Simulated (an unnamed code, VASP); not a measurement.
# TiO2: VASP beside the unnamed code, part 2 of 2

Aim: how closely do two programs agree when they are given the same cell, functional and k mesh? The cell is taken from a series of runs on this material, whose earlier steps may have relaxed, scaled, displaced or heated it; both programs get it as it stands.

VASP 6.6.1 and the unnamed code.

So far: Starting point; the unnamed code: relaxation of cell and atoms, PBEsol.

### 3. VASP: relaxation of cell and atoms, PBEsol

Level of this step: PBEsol, no spin polarisation; plane waves and PAW (Ti_sv, O) (VASP).

The same cell, functional and mesh now go to VASP, with its own data sets.

Lines of VASP's logs that name or quote its potential files are left out.

Contents of INCAR:

```
SYSTEM = TiO2
PREC = Accurate
ENCUT = 600
EDIFF = 1E-07
NELM = 120
ISMEAR = 0
SIGMA = 0.01
LREAL = .FALSE.
ALGO = Normal
GGA = PS
NBANDS = 30
LASPH = .TRUE.
LORBIT = 11
LWAVE = .FALSE.
LCHARG = .FALSE.
ISIF = 3
IBRION = 2
NSW = 80
EDIFFG = -0.005
GGA_COMPAT = .FALSE.
NELMIN = 4
EFERMI = MIDGAP
KPAR = 2
```

Contents of POSCAR:

```
TiO2
1.0
    2.6654400000     -2.6655140000     -0.0199860000
    2.6654400000      2.6655140000     -0.0199860000
   -2.6294510000      0.0000000000      4.7983470000
Ti O
2 4
Direct
    0.1250066386      0.8749936955      0.2500000535
    0.8749935497      0.1250064928      0.7499999481
    0.3324510623      0.0824715086      0.6649103624
    0.6675492293      0.9175287830      0.3350898485
    0.9175288256      0.6675492719      0.8350897446
    0.0824714660      0.3324510197      0.1649104662
```

Contents of KPOINTS:

```
Automatic mesh
0
Gamma
6 6 6
0 0 0
```

PAW data sets: Ti_sv and O (PBE family, release 64).

Run with:

```console
$ mpirun -np 2 vasp_std
```

Numbers of over 12 decimals in the logs are rounded to 6 here.

Log:

```text
[banner, memory and clock lines left out]
running    2 mpi-ranks, on    1 nodes
 distrk:  each k-point on    1 cores,    2 groups
 distr:  one band on    1 cores,    1 groups

 POSCAR found type information on POSCAR TiO
 POSCAR found :  2 types and       6 ions
|                                                                             |
|               ----> ADVICE to this user running VASP <----                  |
|                                                                             |
|     You enforced a specific xc type in the INCAR file but a different       |
|     [... a line on the potential file left out ...]
|     I HOPE YOU KNOW WHAT YOU ARE DOING!                                     |
|                                                                             |

 LDA part: xc-table for (Slater+PW92), standard interpolation
 POSCAR, INCAR and KPOINTS ok, starting setup
 FFT: planning ... GRIDC
 FFT: planning ... GRID_SOFT
 FFT: planning ... GRID
 WAVECAR not read
 entering main loop
       N       E                     dE             d eps       ncg     rms          rms(c)
DAV:   1     0.717109095126E+03    0.71711E+03   -0.27087E+04  4088   0.206E+03
DAV:   2     0.526797792992E+02   -0.66443E+03   -0.63175E+03  4374   0.588E+02
DAV:   3    -0.655820530082E+02   -0.11826E+03   -0.11486E+03  6062   0.215E+02
DAV:   4    -0.721748144799E+02   -0.65928E+01   -0.65843E+01  6086   0.517E+01
DAV:   5    -0.724709762834E+02   -0.29616E+00   -0.29609E+00  5504   0.862E+00    0.323E+01
DAV:   6    -0.566413900368E+02    0.15830E+02   -0.96936E+01  5328   0.966E+01    0.115E+01
DAV:   7    -0.563966044318E+02    0.24479E+00   -0.14281E+01  5282   0.309E+01    0.872E+00
DAV:   8    -0.563686811966E+02    0.27923E-01   -0.31736E+00  4900   0.182E+01    0.377E+00
DAV:   9    -0.562209841961E+02    0.14770E+00   -0.96069E-01  5010   0.944E+00    0.998E-01
DAV:  10    -0.562312748849E+02   -0.10291E-01   -0.10700E-01  4866   0.246E+00    0.545E-01
DAV:  11    -0.562259352904E+02    0.53396E-02   -0.28334E-02  4896   0.112E+00    0.807E-02
DAV:  12    -0.562261792495E+02   -0.24396E-03   -0.23078E-03  4516   0.524E-01    0.151E-01
DAV:  13    -0.562260145919E+02    0.16466E-03   -0.47781E-04  4838   0.227E-01    0.378E-02
DAV:  14    -0.562260131519E+02    0.14401E-05   -0.10129E-04  5676   0.927E-02    0.146E-02
DAV:  15    -0.562260131546E+02   -0.27158E-08   -0.17767E-05  5424   0.424E-02    0.600E-03
DAV:  16    -0.562260130850E+02    0.69626E-07   -0.90121E-07  4598   0.914E-03
   1 F= -.56226013E+02 E0= -.56226013E+02  d E =-.562260E+02
 curvature:   0.00 expect dE= 0.000E+00 dE for cont linesearch  0.000E+00
 trial: gam= 0.00000 g(F)=  0.652E-04 g(S)=  0.857E-03 ort = 0.000E+00 (trialstep = 0.100E+01)
 search vector abs. value=  0.922E-03
 bond charge predicted
       N       E                     dE             d eps       ncg     rms          rms(c)
DAV:   1    -0.562322282241E+02   -0.62151E-02   -0.22287E-01  5128   0.496E+00    0.751E-01
DAV:   2    -0.562267878141E+02    0.54404E-02   -0.23091E-02  4600   0.144E+00    0.316E-01
DAV:   3    -0.562256231956E+02    0.11646E-02   -0.96573E-03  4120   0.620E-01    0.759E-02
DAV:   4    -0.562256665139E+02   -0.43318E-04   -0.17259E-03  4964   0.212E-01    0.676E-02
DAV:   5    -0.562257022327E+02   -0.35719E-04   -0.10563E-04  5124   0.992E-02    0.394E-02
DAV:   6    -0.562257821025E+02   -0.79870E-04   -0.14783E-04  6688   0.543E-02    0.210E-02
DAV:   7    -0.562257905045E+02   -0.84020E-05   -0.13828E-05  5304   0.250E-02    0.104E-02
DAV:   8    -0.562257921011E+02   -0.15966E-05   -0.51456E-06  5698   0.175E-02    0.132E-03
DAV:   9    -0.562257920038E+02    0.97320E-07   -0.10172E-06  5846   0.530E-03    0.739E-04
DAV:  10    -0.562257919852E+02    0.18590E-07   -0.53954E-08  2296   0.134E-03
   2 F= -.56225792E+02 E0= -.56225792E+02  d E =0.221100E-03
 trial-energy change:    0.000221  1 .order    0.000192   -0.000922    0.001305
 step:   0.3950(harm=  0.4140)  dis= 0.00035  next Energy=   -56.226193 (dE=-0.180E-03)
 bond charge predicted
       N       E                     dE             d eps       ncg     rms          rms(c)
DAV:   1    -0.562285414871E+02   -0.27495E-02   -0.81689E-02  5128   0.299E+00    0.454E-01
DAV:   2    -0.562265341917E+02    0.20073E-02   -0.84092E-03  4600   0.863E-01    0.191E-01
DAV:   3    -0.562261066471E+02    0.42754E-03   -0.35167E-03  4192   0.378E-01    0.447E-02
DAV:   4    -0.562261303097E+02   -0.23663E-04   -0.62240E-04  4940   0.124E-01    0.406E-02
DAV:   5    -0.562261449009E+02   -0.14591E-04   -0.35483E-05  5068   0.582E-02    0.238E-02
DAV:   6    -0.562261795523E+02   -0.34651E-04   -0.55632E-05  6712   0.335E-02    0.124E-02
DAV:   7    -0.562261837338E+02   -0.41815E-05   -0.47755E-06  5180   0.151E-02    0.610E-03
DAV:   8    -0.562261852897E+02   -0.15560E-05   -0.18397E-06  5812   0.104E-02    0.915E-04
DAV:   9    -0.562261856332E+02   -0.34347E-06   -0.34360E-07  3906   0.326E-03    0.500E-04
DAV:  10    -0.562261856506E+02   -0.17377E-07   -0.36120E-08  2040   0.112E-03
   3 F= -.56226186E+02 E0= -.56226186E+02  d E =-.172566E-03
 curvature:  -0.21 expect dE=-0.335E-06 dE for cont linesearch -0.202E-09
 trial: gam= 0.00073 g(F)=  0.464E-06 g(S)=  0.116E-05 ort = 0.949E-06 (trialstep = 0.879E+00)
 search vector abs. value=  0.162E-05
 reached required accuracy - stopping structural energy minimisation
```

OUTCAR, selected parts (step 3):

```text
ion  position               nearest neighbor table
   1  0.125  0.875  0.250-   6 1.93   4 1.93   4 1.93   6 1.93   3 1.98   5 1.98
   2  0.875  0.125  0.750-   5 1.93   3 1.93   3 1.93   5 1.93   4 1.98   6 1.98
   3  0.332  0.082  0.665-   2 1.93   2 1.93   1 1.98
   4  0.668  0.918  0.335-   1 1.93   1 1.93   2 1.98
   5  0.918  0.668  0.835-   2 1.93   2 1.93   1 1.98
   6  0.082  0.332  0.165-   1 1.93   1 1.93   2 1.98

  LATTYP: Found a base centered monoclinic cell.
 ALAT       =     5.3310298569
 B/A-ratio  =     0.9999996517
 C/A-ratio  =     1.0263638325
 COS(beta)  =    -0.4871274604

 Subroutine GETGRP returns: Found  4 space group operations
 (whereof  2 operations were pure point group operations)

The static configuration has the point symmetry S_2 .
 The point group associated with its full space group is C_2h.

 Found     68 irreducible k-points:

   k-points           NKPTS =     68   k-points in BZ     NKDIM =     68   number of bands    NBANDS=     30

   dimension x,y,z NGX =    30 NGY =   30 NGZ =   48
   dimension x,y,z NGXF=    60 NGYF=   60 NGZF=   96

   ENCUT  =  600.0 eV  44.10 Ry    6.64 a.u.   7.53  7.53 10.93*2*pi/ulx,y,z

   NELECT =      48.0000    total number of electrons

 k-points in reciprocal lattice and weights: Automatic mesh
   0.00000000  0.00000000  0.00000000       0.005
   0.16666667  0.00000000  0.00000000       0.019
   0.33333333 -0.00000000  0.00000000       0.019
   0.50000000  0.00000000  0.00000000       0.009
   0.16666667  0.16666667  0.00000000       0.009
   0.33333333  0.16666667  0.00000000       0.019
   0.50000000  0.16666667  0.00000000       0.019
  -0.33333333  0.16666667 -0.00000000       0.019
  -0.16666667  0.16666667  0.00000000       0.009
[...]
-0.33333333  0.33333333  0.50000000       0.009
   0.50000000  0.50000000  0.50000000       0.005

 average (electrostatic) potential at core
       1 -76.8896       2 -76.8897       3 -70.2857       4 -70.2857       5 -70.2857
       6 -70.2857

 E-fermi :   4.3135

 k-point     1 :       0.0000    0.0000    0.0000
  band No.  band energies     occupation
    ...
     20       2.5063      2.00000
     21       2.5121      2.00000
     22       2.5121      2.00000
     23       2.8245      2.00000
     24       2.8245      2.00000
     25       5.3796      0.00000
     26       6.1245      0.00000
     27       7.3218      0.00000
     28       7.3218      0.00000
     29       7.3444      0.00000
    ...

 k-point     2 :       0.1667    0.0000    0.0000
  band No.  band energies     occupation
    ...
     20       1.9461      2.00000
     21       2.2715      2.00000
     22       2.5096      2.00000
     23       2.5540      2.00000
     24       2.8393      2.00000
     25       5.9580      0.00000
     26       6.2424      0.00000
     27       6.7687      0.00000
     28       6.9888      0.00000
     29       7.2497      0.00000
    ...

 k-point     3 :       0.3333   -0.0000    0.0000
  band No.  band energies     occupation
    ...
     20       1.4233      2.00000
     21       1.6071      2.00000
     22       2.4204      2.00000
     23       2.4758      2.00000
     24       2.7049      2.00000
     25       6.3809      0.00000
     26       6.6808      0.00000
     27       6.8602      0.00000
     28       6.8891      0.00000
     29       7.2362      0.00000
    ...

  Total        0.0044268      0.0044225     -0.0102232      0.0000000      0.0000000     -0.0003434
  in kB        0.1042647      0.1041647     -0.2407890      0.0000000      0.0000000     -0.0080873
  external PRESSURE =      -0.0107865 kB  Pullay stress =       0.0000000 kB

  energy-cutoff  :      600.00
  volume of cell :       68.02
      direct lattice vectors                 reciprocal lattice vectors
     2.666941434 -2.667015736 -0.019999688     0.188254226 -0.187475459  0.103151314
     2.666941434  2.667015736 -0.019999688     0.188254226  0.187475459  0.103151314
    -2.630932900  0.000000000  4.801531020     0.001568261  0.000000000  0.209126211

 POSITION                                       TOTAL-FORCE (eV/Angst)
 -----------------------------------------------------------------------------------
      2.00921      2.00023      1.18038         0.000000      0.000002      0.000000
      0.69374     -2.00023      3.58115        -0.000000     -0.000002      0.000000
     -0.64276     -0.66670      3.18464        -0.000015     -0.000022      0.001551
      3.34571      0.66670      1.57689         0.000015      0.000022     -0.001551
      2.03024     -0.66670      3.97766         0.000015     -0.000022     -0.001551
      0.67271      0.66670      0.78388        -0.000015      0.000022      0.001551
 -----------------------------------------------------------------------------------
    total drift:                               -0.004232     -0.000977     -0.004296

  FREE ENERGIE OF THE ION-ELECTRON SYSTEM (eV)
  ---------------------------------------------------
  free  energy   TOTEN  =       -56.2261856506 eV

  energy  without entropy=      -56.2261856506  energy(sigma->0) =      -56.22618565

 reached required accuracy - stopping structural energy minimisation

 total charge
# of ion       s       p       d       tot
------------------------------------------
    1        2.229   6.308   1.770  10.307
    2        2.229   6.308   1.770  10.307
    3        1.564   3.491   0.000   5.055
    4        1.564   3.491   0.000   5.055
    5        1.564   3.491   0.000   5.055
    6        1.564   3.491   0.000   5.055
--------------------------------------------------
tot         10.713  26.579   3.540  40.833

[... 3 further parts left out ...]
```

CONTCAR:

```
TiO2
   1.00000000000000
     2.6669414335820489   -2.6670157362630649   -0.0199996877115483
     2.6669414335820489    2.6670157362630649   -0.0199996877115483
    -2.6309329000847548    0.0000000000000000    4.8015310204873494
  Ti              O
     2     4
Direct
     0.1250066466409606    0.8749936874590404    0.2500000535000027
     0.8749935416590390    0.1250065008409592    0.7499999480999975
     0.3324876567899515    0.0825080800517013    0.6649838537187356
     0.6675126348100513    0.9174922115483015    0.3350163571812624
     0.9174922541483015    0.6675126774100513    0.8350162532812626
     0.0825080374517013    0.3324876141899515    0.1649839575187335
```

This run has no spin polarisation, so a moment on Ti, if there is one, isn't seen. The PAW data sets were made with PBE, which is usual practice but a small mismatch for other functionals. The run keeps the 4 symmetry operations of its start, so it cannot find a distortion of lower symmetry.

### 4. Comparison

Known differences besides the potentials themselves: fixed occupations in the unnamed code, narrow Gaussian smearing in VASP; the unnamed code makes its cores anew for this functional, VASP keeps those of its PBE data sets; the unnamed code adds a Pulay correction to the stress that steers its cell, VASP none. Total energies have different zeros and are not compared.

Compared:

```tsv
quantity	unnamed code	VASP	difference
volume (Å³)	67.90	68.02	-0.18 %
edge a after relaxation, in the typed setting (Å)	3.770	3.772	-0.06 %
edge c after relaxation, in the typed setting (Å)	5.472	5.475	-0.06 %
```

### 5. Results

```
difference in volume (relaxation of cell and atoms, PBEsol) : -0.18 %
```

In words: The difference in volume is -0.18 % (relaxation of cell and atoms, PBEsol), within the 1.2 % picked in this series as the mark of a large difference, as far as the stopping tolerances let one tell. Such differences can come from data sets, numerical settings and the points named under the comparisons, not from the functional's error against experiment.

[Lines on the potential files, build, host, timing and source positions are cut from VASP's logs without a mark.]

[Logs are printed without paths, hosts, clocks, repeated set-up lines and the standing remarks that a program may print on its own settings, such as how far it seeks lower states.]

[Hosts, paths, dates, database ids (printed as entryN), source tags and the programs' standing remarks are cut or masked in the printed files.]

[VASP runs that did not converge can be left out without a line of their own.]
